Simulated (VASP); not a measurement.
# A VASP study of VSe2 (r2SCAN): structure first, properties next, part 5 of 6

How well does r2SCAN reproduce what experiment finds for VSe2? The cell is relaxed first, and properties follow on it. The start is a cell from a database of measured crystal structures.

VASP 6.6.1, plane waves and PAW; the level of theory is named at each step.

Still holding for the runs below: The cell holds one magnetic atom, so no antiferromagnetic order fits into it. The k-mesh is coarse for a metal.

So far, moment of the cell, from the last line of the log (μB): step 2 (full relaxation (r2SCAN)) 1.06; step 5 (band structure (r2SCAN)) 1.06; step 6 (total and projected DOS (r2SCAN)) 1.05; step 8 (independent-particle dielectric function (r2SCAN)) 1.06.

The database entry behind the starting cell differs from later determinations by our own check (c about 0.5 % long), so it need not match the best structure at ambient conditions.

## 9. Volume scan with r2SCAN

Level of this step: r2SCAN, spin-polarised from a ferromagnetic start; plane waves and PAW (V_sv, Se) (VASP).

An equation of state needs energies on both sides of the minimum, all on one mesh and cutoff.

The input, INCAR:

```
SYSTEM = VSe2
PREC = Accurate
ENCUT = 400
EDIFF = 1E-06
NELM = 100
ISMEAR = 0
SIGMA = 0.05
LREAL = .FALSE.
ALGO = Normal
METAGGA = R2SCAN
LASPH = .TRUE.
NBANDS = 20
ISPIN = 2
MAGMOM = 1.33 -0.149 -0.149
LMAXMIX = 4
LORBIT = 11
LWAVE = .FALSE.
LCHARG = .FALSE.
KPAR = 2
ISIF = 2
```

The input, POSCAR:

```
VSe2
1.0
    3.3479945139      0.0000000000      0.0000000000
   -1.6739972569      2.8994483008      0.0000000000
    0.0000000000      0.0000000000      6.1821357938
V Se
1 2
Direct
    0.0000000000      0.0000000000      0.0000000000
    0.3333333333      0.6666666667      0.2425331786
    0.6666666667      0.3333333333      0.7574668214
```

The input, KPOINTS:

```
Automatic mesh
0
Gamma
8 8 4
0 0 0
```

The projector-augmented-wave data sets are V_sv and Se (PBE family, release 64).

The run is started by

```bash
> mpirun -np 2 vasp_std
```

Output:

```text
[... set-up lines as in an earlier step ...]
 entering main loop
       N       E                     dE             d eps       ncg     rms          rms(c)
DAV:   1     0.133933439775E+03    0.13393E+03   -0.10958E+04  3016   0.993E+02
DAV:   2    -0.441374321315E+02   -0.17807E+03   -0.17228E+03  3068   0.294E+02
DAV:   3    -0.531241962159E+02   -0.89868E+01   -0.88880E+01  3304   0.644E+01
DAV:   4    -0.532214369550E+02   -0.97241E-01   -0.97178E-01  3164   0.708E+00
DAV:   5    -0.532222148729E+02   -0.77792E-03   -0.77786E-03  3292   0.677E-01    0.241E+01
DAV:   6    -0.495084293077E+02    0.37138E+01   -0.65566E+01  2852   0.578E+01    0.228E+01
DAV:   7    -0.459207812369E+02    0.35876E+01   -0.74581E+01  3096   0.528E+01    0.934E+00
DAV:   8    -0.452014451808E+02    0.71934E+00   -0.30935E+00  2976   0.105E+01    0.369E+00
DAV:   9    -0.451720293295E+02    0.29416E-01   -0.54109E-01  3232   0.473E+00    0.127E+00
DAV:  10    -0.452026978136E+02   -0.30668E-01   -0.13348E-01  3116   0.198E+00    0.123E+00
DAV:  11    -0.451996962548E+02    0.30016E-02   -0.67906E-02  3112   0.157E+00    0.372E-01
DAV:  12    -0.452007063747E+02   -0.10101E-02   -0.75821E-03  3172   0.603E-01    0.179E-01
DAV:  13    -0.452010461191E+02   -0.33974E-03   -0.17371E-03  3224   0.254E-01    0.684E-02
DAV:  14    -0.452010786146E+02   -0.32495E-04   -0.16846E-04  3212   0.771E-02    0.394E-02
DAV:  15    -0.452010911602E+02   -0.12546E-04   -0.78999E-05  3240   0.423E-02    0.322E-02
DAV:  16    -0.452010907873E+02    0.37300E-06   -0.54589E-05  3312   0.496E-02    0.136E-02
DAV:  17    -0.452010920428E+02   -0.12556E-05   -0.56525E-06  2956   0.184E-02    0.637E-03
DAV:  18    -0.452010891522E+02    0.28906E-05   -0.35980E-06  2156   0.127E-02    0.332E-03
DAV:  19    -0.452010895810E+02   -0.42880E-06   -0.48202E-07  1540   0.549E-03
   1 F= -.45201090E+02 E0= -.45200577E+02  d E =-.102462E-02  mag=     1.0473
```

The job ended after 47 s (2 MPI ranks of Intel Xeon 6975P-C (Granite Rapids), shared host; peak memory 0.39 GiB; 93 s of CPU time).

From OUTCAR (step 9):

```text
   ENCUT  =  400.0 eV  29.40 Ry    5.42 a.u.   5.46  5.46 10.08*2*pi/ulx,y,z

   NELECT =      25.0000    total number of electrons

 E-fermi :   5.3181

 spin component 1
 k-point     1 :       0.0000    0.0000    0.0000
  band No.  band energies     occupation
    ...
      9       2.2982      1.00000
     10       4.3558      1.00000
     11       4.3559      1.00000
     12       4.5848      1.00000
     13       4.7482      1.00000
     14       6.0906      0.00000
     15       6.0906      0.00000
     16       8.7127      0.00000
     17       8.7127      0.00000
     18      12.0795      0.00000
    ...

 k-point     2 :       0.1250    0.0000    0.0000
  band No.  band energies     occupation
    ...
      9       2.3700      1.00000
     10       3.6529      1.00000
     11       4.0507      1.00000
     12       4.4819      1.00000
     13       4.8814      1.00000
     14       5.6984      0.00000
     15       6.1545      0.00000
     16       8.0248      0.00000
     17       8.5651      0.00000
     18      12.9171      0.00000
    ...

  Total        2.2587739      2.2587739      2.3241490      0.0000000      0.0000000      0.0000000
  in kB       60.3038030     60.3038030     62.0491588      0.0000000      0.0000000      0.0000000
  external PRESSURE =      60.8855883 kB  Pullay stress =       0.0000000 kB

 POSITION                                       TOTAL-FORCE (eV/Angst)
 -----------------------------------------------------------------------------------
      0.00000      0.00000      0.00000         0.000000      0.000000      0.000000
     -0.00000      1.93297      1.49937         0.000000     -0.000000      0.701400
      1.67400      0.96648      4.68276        -0.000000      0.000000     -0.701400
 -----------------------------------------------------------------------------------
    total drift:                               -0.000000     -0.000000      0.000000

  FREE ENERGIE OF THE ION-ELECTRON SYSTEM (eV)
  ---------------------------------------------------
  free  energy   TOTEN  =       -45.2010895810 eV

  energy  without entropy=      -45.2000649612  energy(sigma->0) =      -45.20057727

 magnetization (x)
# of ion       s       p       d       tot
------------------------------------------
    1        0.022   0.010   1.199   1.231
    2       -0.001  -0.124   0.008  -0.117
    3       -0.001  -0.124   0.008  -0.117
--------------------------------------------------
tot          0.020  -0.238   1.216   0.998

[... 4 parts as in an earlier step ...]

[... 17 further parts left out ...]
```

The scan keeps the cell's shape and the fractional positions fixed.

This step gave:

| Property | Result |
| --- | --- |
| SCF cycles | 19 |
| bands | 20 |
| irreducible k-points | 35 |
| free energy (TOTEN) | -45.20 eV |
| energy at zero smearing | -45.20 eV |
| Fermi energy | 5.318 eV |
| pressure | 6.089 GPa |
| moment of the cell, from the last line of the log | 1.047 μB |

Spin moment in the PAW sphere by atom:

| atom | spin moment in the PAW sphere (μB) |
| --- | --- |
| V1 | 1.23 |
| Se2 | -0.12 |
| Se3 | -0.12 |

Force by atom:

| atom | x (eV/Å) | y (eV/Å) | z (eV/Å) | size |
| --- | --- | --- | --- | --- |
| V1 | 0.000 | 0.000 | 0.000 | 0.000 |
| Se2 | 0.000 | 0.000 | 0.701 | 0.701 |
| Se3 | 0.000 | 0.000 | -0.701 | 0.701 |

The pressure here is 6.09 GPa.

## 10. Volume scan with r2SCAN (run 2)

INCAR is that of step 9.

The input, POSCAR:

```
VSe2
1.0
    3.3715727169      0.0000000000      0.0000000000
   -1.6857863584      2.9198676235      0.0000000000
    0.0000000000      0.0000000000      6.2256733958
V Se
1 2
Direct
    0.0000000000      0.0000000000      0.0000000000
    0.3333333333      0.6666666667      0.2425331786
    0.6666666667      0.3333333333      0.7574668214
```

KPOINTS is that of step 9.

The run is started by

```bash
> mpirun -np 2 vasp_std
```

Output:

```text
[... set-up lines as in an earlier step ...]
 entering main loop
       N       E                     dE             d eps       ncg     rms          rms(c)
DAV:   1     0.136416110725E+03    0.13642E+03   -0.10819E+04  2984   0.989E+02
DAV:   2    -0.441526533952E+02   -0.18057E+03   -0.17514E+03  3100   0.295E+02
DAV:   3    -0.532723707179E+02   -0.91197E+01   -0.90237E+01  3328   0.650E+01
DAV:   4    -0.533686871254E+02   -0.96316E-01   -0.96251E-01  3188   0.706E+00
DAV:   5    -0.533694211094E+02   -0.73398E-03   -0.73392E-03  3272   0.669E-01    0.233E+01
DAV:   6    -0.498849102267E+02    0.34845E+01   -0.69238E+01  2848   0.581E+01    0.239E+01
DAV:   7    -0.459684187985E+02    0.39165E+01   -0.79935E+01  3108   0.536E+01    0.915E+00
DAV:   8    -0.452417682621E+02    0.72665E+00   -0.31158E+00  2948   0.103E+01    0.373E+00
DAV:   9    -0.452077255073E+02    0.34043E-01   -0.60408E-01  3248   0.491E+00    0.133E+00
DAV:  10    -0.452467604104E+02   -0.39035E-01   -0.16356E-01  3092   0.213E+00    0.129E+00
DAV:  11    -0.452424834787E+02    0.42769E-02   -0.78757E-02  3092   0.170E+00    0.398E-01
DAV:  12    -0.452435409738E+02   -0.10575E-02   -0.78778E-03  3136   0.614E-01    0.237E-01
DAV:  13    -0.452438259167E+02   -0.28494E-03   -0.27198E-03  3228   0.339E-01    0.881E-02
DAV:  14    -0.452438933939E+02   -0.67477E-04   -0.30023E-04  3164   0.107E-01    0.454E-02
DAV:  15    -0.452439283687E+02   -0.34975E-04   -0.16043E-04  3360   0.592E-02    0.367E-02
DAV:  16    -0.452439206162E+02    0.77525E-05   -0.56699E-05  3224   0.502E-02    0.175E-02
DAV:  17    -0.452439209916E+02   -0.37541E-06   -0.10341E-05  3004   0.224E-02    0.104E-02
DAV:  18    -0.452439199355E+02    0.10561E-05   -0.72897E-07  1584   0.681E-03    0.468E-03
DAV:  19    -0.452439180406E+02    0.18949E-05   -0.10721E-06  1572   0.688E-03    0.118E-03
DAV:  20    -0.452439177433E+02    0.29728E-06   -0.98831E-08  1492   0.251E-03
   1 F= -.45243918E+02 E0= -.45243470E+02  d E =-.896249E-03  mag=     1.0625
```

Wall time 58 s (2 MPI ranks); peak memory 0.41 GiB; 1.7 min of CPU time.

Parts of OUTCAR (step 10):

```text
   ENCUT  =  400.0 eV  29.40 Ry    5.42 a.u.   5.50  5.50 10.15*2*pi/ulx,y,z

   NELECT =      25.0000    total number of electrons

 E-fermi :   5.0559

 spin component 1
 k-point     1 :       0.0000    0.0000    0.0000
  band No.  band energies     occupation
    ...
      9       2.1313      1.00000
     10       4.1113      1.00000
     11       4.1114      1.00000
     12       4.3632      1.00000
     13       4.5166      1.00000
     14       5.8235      0.00000
     15       5.8235      0.00000
     16       8.3853      0.00000
     17       8.3854      0.00000
     18      11.7946      0.00000
    ...

 k-point     2 :       0.1250    0.0000    0.0000
  band No.  band energies     occupation
    ...
      9       2.2003      1.00000
     10       3.4362      1.00000
     11       3.8203      1.00000
     12       4.2534      1.00000
     13       4.6405      1.00000
     14       5.4319      0.00000
     15       5.8783      0.00000
     16       7.7187      0.00000
     17       8.2439      0.00000
     18      12.5206      0.00000
    ...

  Total        1.4955895      1.4955895      1.4985550      0.0000000      0.0000000     -0.0000000
  in kB       39.0967788     39.0967788     39.1743010      0.0000000      0.0000000     -0.0000000
  external PRESSURE =      39.1226195 kB  Pullay stress =       0.0000000 kB

 POSITION                                       TOTAL-FORCE (eV/Angst)
 -----------------------------------------------------------------------------------
      0.00000      0.00000      0.00000         0.000000      0.000000      0.000000
     -0.00000      1.94658      1.50993         0.000000      0.000000      0.443536
      1.68579      0.97329      4.71574        -0.000000     -0.000000     -0.443536
 -----------------------------------------------------------------------------------
    total drift:                               -0.000000     -0.000000      0.000000

  FREE ENERGIE OF THE ION-ELECTRON SYSTEM (eV)
  ---------------------------------------------------
  free  energy   TOTEN  =       -45.2439177433 eV

  energy  without entropy=      -45.2430214942  energy(sigma->0) =      -45.24346962

 magnetization (x)
# of ion       s       p       d       tot
------------------------------------------
    1        0.023   0.010   1.243   1.275
    2       -0.001  -0.135   0.008  -0.128
    3       -0.001  -0.135   0.008  -0.128
--------------------------------------------------
tot          0.020  -0.260   1.259   1.018

[... 3 parts as in an earlier step ...]

[... 18 further parts left out ...]
```

This step gave:

* SCF cycles: 20
* free energy (TOTEN): -45.24 eV
* energy at zero smearing: -45.24 eV
* Fermi energy: 5.056 eV
* pressure: 3.912 GPa
* moment of the cell, from the last line of the log: 1.062 μB

Spin moment in the PAW sphere by atom:

| atom | spin moment in the PAW sphere (μB) |
| --- | --- |
| V1 | 1.27 |
| Se2 | -0.13 |
| Se3 | -0.13 |

Force by atom:

| atom | x (eV/Å) | y (eV/Å) | z (eV/Å) | size |
| --- | --- | --- | --- | --- |
| V1 | 0.000 | 0.000 | 0.000 | 0.000 |
| Se2 | 0.000 | 0.000 | 0.444 | 0.444 |
| Se3 | 0.000 | 0.000 | -0.444 | 0.444 |

The pressure falls from 6.09 to 3.91 GPa.

The run ends at a pressure of 3.91 GPa, with forces up to 0.44 eV/Å.

## 11. Volume scan with r2SCAN (run 3)

INCAR is that of step 10.

The input, POSCAR:

```
VSe2
1.0
    3.3948256773      0.0000000000      0.0000000000
   -1.6974128386      2.9400052780      0.0000000000
    0.0000000000      0.0000000000      6.2686104313
V Se
1 2
Direct
    0.0000000000      0.0000000000      0.0000000000
    0.3333333333      0.6666666667      0.2425331786
    0.6666666667      0.3333333333      0.7574668214
```

KPOINTS is that of step 10.

The run is started by

```bash
> mpirun -np 2 vasp_std
```

Output:

```text
[... set-up lines as in an earlier step ...]
 entering main loop
       N       E                     dE             d eps       ncg     rms          rms(c)
DAV:   1     0.141556797317E+03    0.14156E+03   -0.10809E+04  2960   0.992E+02
DAV:   2    -0.440322872592E+02   -0.18559E+03   -0.18021E+03  3100   0.297E+02
DAV:   3    -0.533938975807E+02   -0.93616E+01   -0.92608E+01  3308   0.661E+01
DAV:   4    -0.534963889039E+02   -0.10249E+00   -0.10242E+00  3228   0.732E+00
[...]
DAV:  15    -0.452695700894E+02   -0.66377E-04   -0.14554E-04  3276   0.651E-02    0.389E-02
DAV:  16    -0.452695634607E+02    0.66288E-05   -0.10922E-04  3400   0.659E-02    0.161E-02
DAV:  17    -0.452695642691E+02   -0.80840E-06   -0.91433E-06  3252   0.224E-02
   1 F= -.45269564E+02 E0= -.45269098E+02  d E =-.933354E-03  mag=     1.0625
```

Run time: 53 s. Hardware: 2 MPI ranks; peak memory 0.4 GiB.

Parts of OUTCAR (step 11):

```text
  Total        0.7163627      0.7163627      0.6980775      0.0000000     -0.0000000     -0.0000000
  in kB       18.3445337     18.3445337     17.8762893      0.0000000     -0.0000000     -0.0000000
  external PRESSURE =      18.1884522 kB  Pullay stress =       0.0000000 kB

 POSITION                                       TOTAL-FORCE (eV/Angst)
 -----------------------------------------------------------------------------------
      0.00000      0.00000      0.00000         0.000000      0.000000      0.000000
     -0.00000      1.96000      1.52035        -0.000000      0.000000      0.208768
      1.69741      0.98000      4.74826         0.000000     -0.000000     -0.208768
 -----------------------------------------------------------------------------------
    total drift:                               -0.000000     -0.000000     -0.000000

  FREE ENERGIE OF THE ION-ELECTRON SYSTEM (eV)
  ---------------------------------------------------
  free  energy   TOTEN  =       -45.2695642691 eV

  energy  without entropy=      -45.2686309149  energy(sigma->0) =      -45.26909759

 magnetization (x)
# of ion       s       p       d       tot
------------------------------------------
    1        0.023   0.010   1.269   1.302
    2       -0.002  -0.144   0.007  -0.138
    3       -0.002  -0.144   0.007  -0.138
--------------------------------------------------
tot          0.020  -0.279   1.284   1.025

[... 1 part as in an earlier step ...]

[... 2 further parts left out ...]
[key lines of the parts left out:]
E-fermi :   4.7999
```

The pressure falls from 3.91 to 1.82 GPa.

The run ends at a pressure of 1.82 GPa, with forces up to 0.21 eV/Å.

## 12. Volume scan with r2SCAN (run 4)

INCAR is that of step 11.

The input, POSCAR:

```
VSe2
1.0
    3.4177643845      0.0000000000      0.0000000000
   -1.7088821922      2.9598707811      0.0000000000
    0.0000000000      0.0000000000      6.3109671920
V Se
1 2
Direct
    0.0000000000      0.0000000000      0.0000000000
    0.3333333333      0.6666666667      0.2425331786
    0.6666666667      0.3333333333      0.7574668214
```

KPOINTS is that of step 11.

The run is started by

```bash
> mpirun -np 2 vasp_std
```

Output:

```text
[... set-up lines as in an earlier step ...]
 entering main loop
       N       E                     dE             d eps       ncg     rms          rms(c)
DAV:   1     0.135490113030E+03    0.13549E+03   -0.10788E+04  3008   0.986E+02
DAV:   2    -0.442656435008E+02   -0.17976E+03   -0.17447E+03  3072   0.293E+02
DAV:   3    -0.535032942746E+02   -0.92377E+01   -0.91351E+01  3304   0.647E+01
DAV:   4    -0.536063916552E+02   -0.10310E+00   -0.10304E+00  3188   0.729E+00
[...]
DAV:  17    -0.452796622089E+02   -0.18242E-05   -0.90855E-06  3240   0.238E-02    0.111E-02
DAV:  18    -0.452796569186E+02    0.52903E-05   -0.15269E-05  2732   0.170E-02    0.777E-03
DAV:  19    -0.452796560218E+02    0.89682E-06   -0.90881E-06  2512   0.138E-02
   1 F= -.45279656E+02 E0= -.45279117E+02  d E =-.107720E-02  mag=     1.0626
```

Wall time 59 s (2 MPI ranks); peak memory 0.4 GiB; 1.7 min of CPU time.

From OUTCAR (step 12):

```text
  Total        0.0177016      0.0177016     -0.0206950      0.0000000      0.0000000      0.0000000
  in kB        0.4442354      0.4442354     -0.5193565      0.0000000      0.0000000      0.0000000
  external PRESSURE =       0.1230381 kB  Pullay stress =       0.0000000 kB

 POSITION                                       TOTAL-FORCE (eV/Angst)
 -----------------------------------------------------------------------------------
      0.00000      0.00000      0.00000         0.000000      0.000000      0.000000
     -0.00000      1.97325      1.53062         0.000000      0.000000     -0.007557
      1.70888      0.98662      4.78035        -0.000000      0.000000      0.007557
 -----------------------------------------------------------------------------------
    total drift:                               -0.000000     -0.000000      0.000000

  FREE ENERGIE OF THE ION-ELECTRON SYSTEM (eV)
  ---------------------------------------------------
  free  energy   TOTEN  =       -45.2796560218 eV

  energy  without entropy=      -45.2785788196  energy(sigma->0) =      -45.27911742

 magnetization (x)
# of ion       s       p       d       tot
------------------------------------------
    1        0.023   0.010   1.297   1.330
    2       -0.002  -0.154   0.007  -0.148
    3       -0.002  -0.154   0.007  -0.148
--------------------------------------------------
tot          0.020  -0.298   1.311   1.033

[... 2 parts as in an earlier step ...]

[... 1 further part left out ...]
[key lines of the parts left out:]
E-fermi :   4.5562
```

The pressure falls from 1.82 to 0.01 GPa.

The run ends at a pressure of 0.01 GPa, with forces up to 0.0076 eV/Å.

## 13. Volume scan with r2SCAN (run 5)

INCAR is that of step 12.

The input, POSCAR:

```
VSe2
1.0
    3.4403992454      0.0000000000      0.0000000000
   -1.7201996226      2.9794731456      0.0000000000
    0.0000000000      0.0000000000      6.3527628948
V Se
1 2
Direct
    0.0000000000      0.0000000000      0.0000000000
    0.3333333333      0.6666666667      0.2425331786
    0.6666666667      0.3333333333      0.7574668214
```

KPOINTS is that of step 12.

The run is started by

```bash
> mpirun -np 2 vasp_std
```

Output:

```text
[... set-up lines as in an earlier step ...]
 entering main loop
       N       E                     dE             d eps       ncg     rms          rms(c)
DAV:   1     0.132523736266E+03    0.13252E+03   -0.10797E+04  3000   0.978E+02
DAV:   2    -0.445675605779E+02   -0.17709E+03   -0.17213E+03  3072   0.292E+02
DAV:   3    -0.535980810677E+02   -0.90305E+01   -0.89371E+01  3308   0.640E+01
DAV:   4    -0.537000215171E+02   -0.10194E+00   -0.10185E+00  3224   0.719E+00
[...]
DAV:  23    -0.452757339772E+02   -0.51046E-05   -0.48487E-07  1600   0.559E-03    0.881E-04
DAV:  24    -0.452757351528E+02   -0.11756E-05   -0.23162E-07  1496   0.252E-03    0.434E-04
DAV:  25    -0.452757351292E+02    0.23605E-07   -0.52162E-08  1480   0.123E-03
   1 F= -.45275735E+02 E0= -.45275066E+02  d E =-.133847E-02  mag=     1.0625
```

The job ended after 68 s (2 MPI ranks; peak memory 0.41 GiB).

From OUTCAR (step 13):

```text
  Total       -0.6253918     -0.6253918     -0.6930362     -0.0000000      0.0000000      0.0000000
  in kB      -15.3869237    -15.3869237    -17.0512240     -0.0000000      0.0000000      0.0000000
  external PRESSURE =     -15.9416905 kB  Pullay stress =       0.0000000 kB

 POSITION                                       TOTAL-FORCE (eV/Angst)
 -----------------------------------------------------------------------------------
      0.00000      0.00000      0.00000         0.000000      0.000000      0.000000
     -0.00000      1.98632      1.54076         0.000000      0.000000     -0.203538
      1.72020      0.99316      4.81201        -0.000000      0.000000      0.203538
 -----------------------------------------------------------------------------------
    total drift:                               -0.000000     -0.000000     -0.000000

  FREE ENERGIE OF THE ION-ELECTRON SYSTEM (eV)
  ---------------------------------------------------
  free  energy   TOTEN  =       -45.2757351292 eV

  energy  without entropy=      -45.2743966608  energy(sigma->0) =      -45.27506590

 magnetization (x)
# of ion       s       p       d       tot
------------------------------------------
    1        0.023   0.010   1.325   1.358
    2       -0.002  -0.164   0.007  -0.159
    3       -0.002  -0.164   0.007  -0.159
--------------------------------------------------
tot          0.019  -0.318   1.339   1.041

[... 1 part as in an earlier step ...]

[... 2 further parts left out ...]
[key lines of the parts left out:]
E-fermi :   4.3285
```

The pressure falls from 0.01 to -1.59 GPa.

The run ends at a pressure of -1.59 GPa, with forces up to 0.20 eV/Å.

(Continued in part 6 of 6.)

[Lines on the potential files, build, host, timing and source positions are cut from VASP's logs without a mark.]

[Logs are printed without paths, hosts, clocks, repeated set-up lines and the standing remarks that a program may print on its own settings, such as how far it seeks lower states.]

[Hosts, paths, dates, database ids (printed as entryN), source tags and the programs' standing remarks are cut or masked in the printed files.]

[A measured line is paired with the nearest computed mode of its activity, which favours agreement.]

[In band tables of VASP the shares of atoms and orbitals are scaled to a sum of 1 inside the atoms' spheres.]
